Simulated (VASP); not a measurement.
# MgSc3 (P-6m2) in VASP: notebook

MgSc3 is run at these levels: PBEsol; tasks: single point.

All numbers are computed with VASP 6.6.1; they aren't measurements. Logs are shortened: lines on timing, memory, paths and dates and some standing lists are left out, and cuts for length are marked.

## 1. The cell of the first run

Symmetry: P-6m2, No. 187, hexagonal system. The conventional cell has a = 3.281 Å, b = 3.281 Å, c = 10.645 Å, α = 90.00°, β = 90.00°, γ = 120.00°. Within 4.3 Å of Mg (site symmetry -6m2) lie 6 Mg at 3.28 Å and 6 Sc at 3.30 Å. Within 4.3 Å of Sc (site symmetry 3m) lie 9 Sc at 3.23 to 3.28 Å and 3 Mg at 3.30 Å. Sc (site symmetry -6m2) has 12 Sc at 3.23 to 3.28 Å within 4.3 Å.

## 2. Single point, PBEsol

INCAR

```
SYSTEM = MgSc3
PREC = Accurate
ENCUT = 600
EDIFF = 1E-6
ISMEAR = -1
SIGMA = 0.1
LREAL = .False.
LASPH = .True.
NELM = 120
ALGO = Normal
ISIF = 2
LWAVE = .False.
LCHARG = .False.
GGA = PS
NBANDS = 26
GGA_COMPAT = .False.
```

KPOINTS

```
regular mesh
0
Gamma
  6 6 2
  0 0 0
```

POSCAR

```
MgSc3
1.0
    3.2807330000      0.0000000000      0.0000000000
   -1.6403660000      2.8411980000      0.0000000000
    0.0000000000      0.0000000000     10.6451220000
Mg Sc
1 3
Direct
    0.0000000000      0.0000000000      0.5000000000
    0.3333333333      0.6666666667      0.7536800000
    0.0000000000      0.0000000000      0.0000000000
    0.3333333333      0.6666666667      0.2463200000
```

Potentials or basis: VASP PAW PBE potentials, release 64 (Mg, Sc_sv).

On the command line:

```console
$ cat potpaw_PBE.64/Mg/POTCAR potpaw_PBE.64/Sc_sv/POTCAR > POTCAR
$ mpirun -np 1 vasp_std > vasp.out
```

OUTCAR:

```text
SYSTEM = MgSc3
   PREC = Accurate
   ENCUT = 600
   EDIFF = 1E-6
   ISMEAR = -1
   LREAL = .False.
   LASPH = .True.
   NELM = 120
   ISIF = 2
   GGA = PS

 ion  position               nearest neighbor table
   1  0.000  0.000  0.500-   2 3.30   4 3.30   2 3.30   4 3.30   2 3.30   4 3.30
   2  0.333  0.667  0.754-   3 3.23   3 3.23   3 3.23   1 3.30   1 3.30   1 3.30
   3  0.000  0.000  0.000-   2 3.23   4 3.23   2 3.23   4 3.23   2 3.23   4 3.23
   4  0.333  0.667  0.246-   3 3.23   3 3.23   3 3.23   1 3.30   1 3.30   1 3.30

  LATTYP: Found a hexagonal cell.
 ALAT       =     3.2807330000
 C/A-ratio  =     3.2447389044

  Lattice vectors:

 A1 = (   3.2807330000,   0.0000000000,   0.0000000000)
 A2 = (  -1.6403660000,   2.8411980000,   0.0000000000)
 A3 = (   0.0000000000,   0.0000000000,  10.6451220000)

Analysis of symmetry for initial positions (statically):
=====================================================================
 Subroutine PRICEL returns:
 Original cell was already a primitive cell.

 Routine SETGRP: Setting up the symmetry group for a
 hexagonal supercell.

 Subroutine GETGRP returns: Found 12 space group operations
 (whereof 12 operations were pure point group operations)
 out of a pool of 24 trial point group operations.

The static configuration has the point symmetry D_3h.

Analysis of symmetry for dynamics (positions and initial velocities):
=====================================================================
 Subroutine PRICEL returns:
 Original cell was already a primitive cell.

 Routine SETGRP: Setting up the symmetry group for a
 hexagonal supercell.

 Subroutine GETGRP returns: Found 12 space group operations
 (whereof 12 operations were pure point group operations)
 out of a pool of 24 trial point group operations.

The dynamic configuration has the point symmetry D_3h.

 Subroutine INISYM returns: Found 12 space group operations
 (whereof 12 operations are pure point group operations),
 and found     1 'primitive' translations

----------------------------------------------------------------------------------------

                                     Primitive cell

  volume of cell :      99.2254

  direct lattice vectors                    reciprocal lattice vectors
[... 75 lines left out ...]
   LNONCOLLINEAR =      F non collinear calculations
   LSORBIT =      F    spin-orbit coupling
   LASPH  =      T    aspherical Exc in radial PAW
   ENCUT  =  600.0 eV  44.10 Ry    6.64 a.u.   6.55  6.55 21.26*2*pi/ulx,y,z
   NELM   =    120;   NELMIN=  2; NELMDL= -5     # of ELM steps
   EDIFF  = 0.1E-05   stopping-criterion for ELM
   LREAL  =      F    real-space projection
   EDIFFG = 0.1E-04   stopping-criterion for IOM
   NSW    =      0    number of steps for IOM
   IBRION =     -1    ionic relax: 0-MD 1-quasi-New 2-CG
   NFREE  =      0    steps in history (QN), initial steepest desc. (CG)
   ISIF   =      2    stress and relaxation
   ISYM   =      2    0-nonsym 1-usesym 2-fastsym
   POTIM  = 0.5000    time-step for ionic-motion
   TEBEG  =    0.0;   TEEND  =   0.0 temperature during run
   PSTRESS=    0.0 pullay stress
   NELECT =      35.0000    total number of electrons
   NUPDOWN=      -1.0000    fix difference up-down
   EMIN   =  10.00;   EMAX   =-10.00  energy-range for DOS
   EFERMI =   0.00;   METHOD = LEGACY
   ISMEAR =    -1;   SIGMA  =   0.10  broadening in eV -4-tet -1-fermi 0-gaus
   EFERMI_NEDOS =   21; number of points for ismear=-14 and -15
   IALGO  =     38    algorithm
   IMIX   =      4    mixing-type and parameters
     AMIX     =   0.40;   BMIX     =  1.00
     AMIX_MAG =   1.60;   BMIX_MAG =  1.00
  volume/ion in A,a.u.               =      24.81       167.40
  Fermi-wavevector in a.u.,A,eV,Ry     =   1.156706  2.185858 18.204185  1.337970
  Thomas-Fermi vector in A             =   2.293324
   LORBIT       =      0    0 simple, 1 ext, 2 COOP (PROOUT), +10 PAW based schemes
   GGA     = PS    functional components
   LHFCALC =     F    Hartree Fock is set to
   AEXX    =    0.0000 exact exchange contribution
   IVDW    =     0    specifies the selected vdW correction
   LEPSILON=     F    determine dielectric tensor
   LRPA    =     F    only Hartree local field effects (RPA)
 non-spin polarized calculation
  energy-cutoff  :      600.00
  volume of cell :       99.23
 maximum number of plane-waves:      3378
 NGX is ok and might be reduce to    28
   NGX = 13   NGY = 13   NGZ = 43

 number of electron      35.0000001 magnetization

 Free energy of the ion-electron system (eV)
  ---------------------------------------------------
  ext. energy  EPLUGINS =         0.00000000
  ---------------------------------------------------
  free energy    TOTEN  =       -21.48243868 eV

  energy without entropy =      -21.27199966  energy(sigma->0) =      -21.37721917

 E-fermi :   3.1797     XC(G=0):  -9.5457

 val. band max:        3.1338150511   @ k =   0.1667   0.1667   0.5000
 cond. band min:       3.2202759215   @ k =   0.3333   0.3333   0.0000
 fundamental gap:      0.0864608704
 Fermi energy:         3.1796802599

 k-point     1 :       0.0000    0.0000    0.0000
  band No.  band energies     occupation
      1     -46.1625      2.00000
      2     -46.1604      2.00000
      3     -45.8996      2.00000
      4     -24.9644      2.00000
      5     -24.8973      2.00000
      6     -24.7182      2.00000
[... 395 lines left out ...]
     25       5.6038      0.00000
     26       5.8068      0.00000

------------------------ aborting loop because EDIFF is reached ----------------------------------------

  FORCE on cell =-STRESS in cart. coord.  units (eV):
  Direction    XX          YY          ZZ          XY          YZ          ZX
  --------------------------------------------------------------------------------------
  -------------------------------------------------------------------------------------
  Total       -1.3823779     -1.3823777     -1.3871099     -0.0000002     -0.0000000      0.0000000
  in kB      -22.3210347    -22.3210328    -22.3974422     -0.0000039     -0.0000000      0.0000000
  external PRESSURE =     -22.3465032 kB  Pullay stress =       0.0000000 kB

 VOLUME and BASIS-vectors are now :
 -----------------------------------------------------------------------------
  energy-cutoff  :      600.00
  volume of cell :       99.23
      direct lattice vectors                 reciprocal lattice vectors
     3.280733000  0.000000000  0.000000000     0.304809931  0.175982050  0.000000000
    -1.640366000  2.841198000  0.000000000     0.000000000  0.351964207  0.000000000
     0.000000000  0.000000000 10.645122000     0.000000000  0.000000000  0.093939741

 POSITION                                       TOTAL-FORCE (eV/Angst)
 -----------------------------------------------------------------------------------
      0.00000      0.00000      5.32256        -0.000000      0.000000      0.000000
      0.00000      1.89413      8.02302        -0.000000      0.000000      0.158149
      0.00000      0.00000      0.00000         0.000000     -0.000000      0.000000
      0.00000      1.89413      2.62211        -0.000000      0.000000     -0.158149
 -----------------------------------------------------------------------------------
    total drift:                                0.000000     -0.000000     -0.000000

  FREE ENERGIE OF THE ION-ELECTRON SYSTEM (eV)
  ---------------------------------------------------
  free  energy   TOTEN  =       -21.4824386769 eV

  energy  without entropy=      -21.2719996578  energy(sigma->0) =      -21.37721917
```

OSZICAR:

```text
N       E                     dE             d eps       ncg     rms          rms(c)
DAV:   1     0.588318382819E+03    0.58832E+03   -0.15971E+04   728   0.146E+03
DAV:   2     0.717931613048E+01   -0.58114E+03   -0.57057E+03   912   0.613E+02
DAV:   3    -0.232173847674E+02   -0.30397E+02   -0.29839E+02  1180   0.182E+02
DAV:   4    -0.241530305953E+02   -0.93565E+00   -0.90912E+00  1220   0.308E+01
DAV:   5    -0.241722841000E+02   -0.19254E-01   -0.19200E-01  1208   0.529E+00    0.985E+00
DAV:   6    -0.223672324919E+02    0.18051E+01   -0.11502E+01  1152   0.256E+01    0.454E+00
DAV:   7    -0.219315632603E+02    0.43567E+00   -0.93123E+00  1144   0.144E+01    0.328E+00
DAV:   8    -0.215043260289E+02    0.42724E+00   -0.18408E+00  1162   0.796E+00    0.900E-01
DAV:   9    -0.214863104257E+02    0.18016E-01   -0.10774E-01  1160   0.261E+00    0.469E-01
DAV:  10    -0.214825933009E+02    0.37171E-02   -0.13658E-02  1240   0.979E-01    0.106E-01
DAV:  11    -0.214824731220E+02    0.12018E-03   -0.15703E-03  1216   0.298E-01    0.456E-02
DAV:  12    -0.214824438129E+02    0.29309E-04   -0.32212E-04  1142   0.176E-01    0.141E-02
DAV:  13    -0.214824394252E+02    0.43877E-05   -0.57041E-05  1126   0.587E-02    0.594E-03
DAV:  14    -0.214824386769E+02    0.74826E-06   -0.66198E-06   928   0.204E-02
   1 F= -.21482439E+02 E0= -.21377219E+02  d E =-.210439E+00
```

It took 63 s on 1 thread of Intel Xeon (Emerald Rapids), shared host; peak memory 0.26 GiB.

What came out:

| Property | Result |
| --- | --- |
| Free energy | -21.4824 eV |
| Pressure | -2.2 GPa |
| Largest force | 0.158 eV/Å |
| Band gap on the k mesh | zero (an odd number of electrons rules out a gap without spin polarisation) |

Forces on the atoms (eV/Å):
```
Mg   0.000  0.000  0.000
Sc   0.000  0.000  0.158
Sc   0.000  0.000  0.000
Sc   0.000  0.000 -0.158
```

Levels at points of the mesh, in eV from the Fermi level:
| k point | band 14 | band 15 | band 16 | band 17 | band 18 | band 19 | band 20 | band 21 |
| --- | --- | --- | --- | --- | --- | --- | --- | --- |
| (0.00, 0.00, 0.00) | -4.10 | -3.90 | -1.63 | -0.26 | 0.75 | 1.38 | 1.56 | 1.56 |
| (0.50, 0.00, 0.00) | -1.51 | -1.34 | -1.13 | -0.36 | -0.36 | 0.07 | 0.12 | 1.15 |
| (0.00, 0.00, 0.50) | -4.80 | -2.57 | -2.54 | -0.17 | 0.70 | 1.43 | 1.55 | 1.55 |
| (0.50, 0.00, 0.50) | -1.47 | -1.41 | -1.13 | -0.43 | -0.26 | -0.06 | 0.20 | 1.17 |

Caveat: the k points lie up to 0.37 Å⁻¹ apart, too coarse for converged energies and pressures of a metal; the PAW data sets were made with another functional, which shifts forces and pressure a little.

(Part 1 of 2 ends here.)

The gap in the log of VASP goes by the Fermi energy; the results here count the filled bands.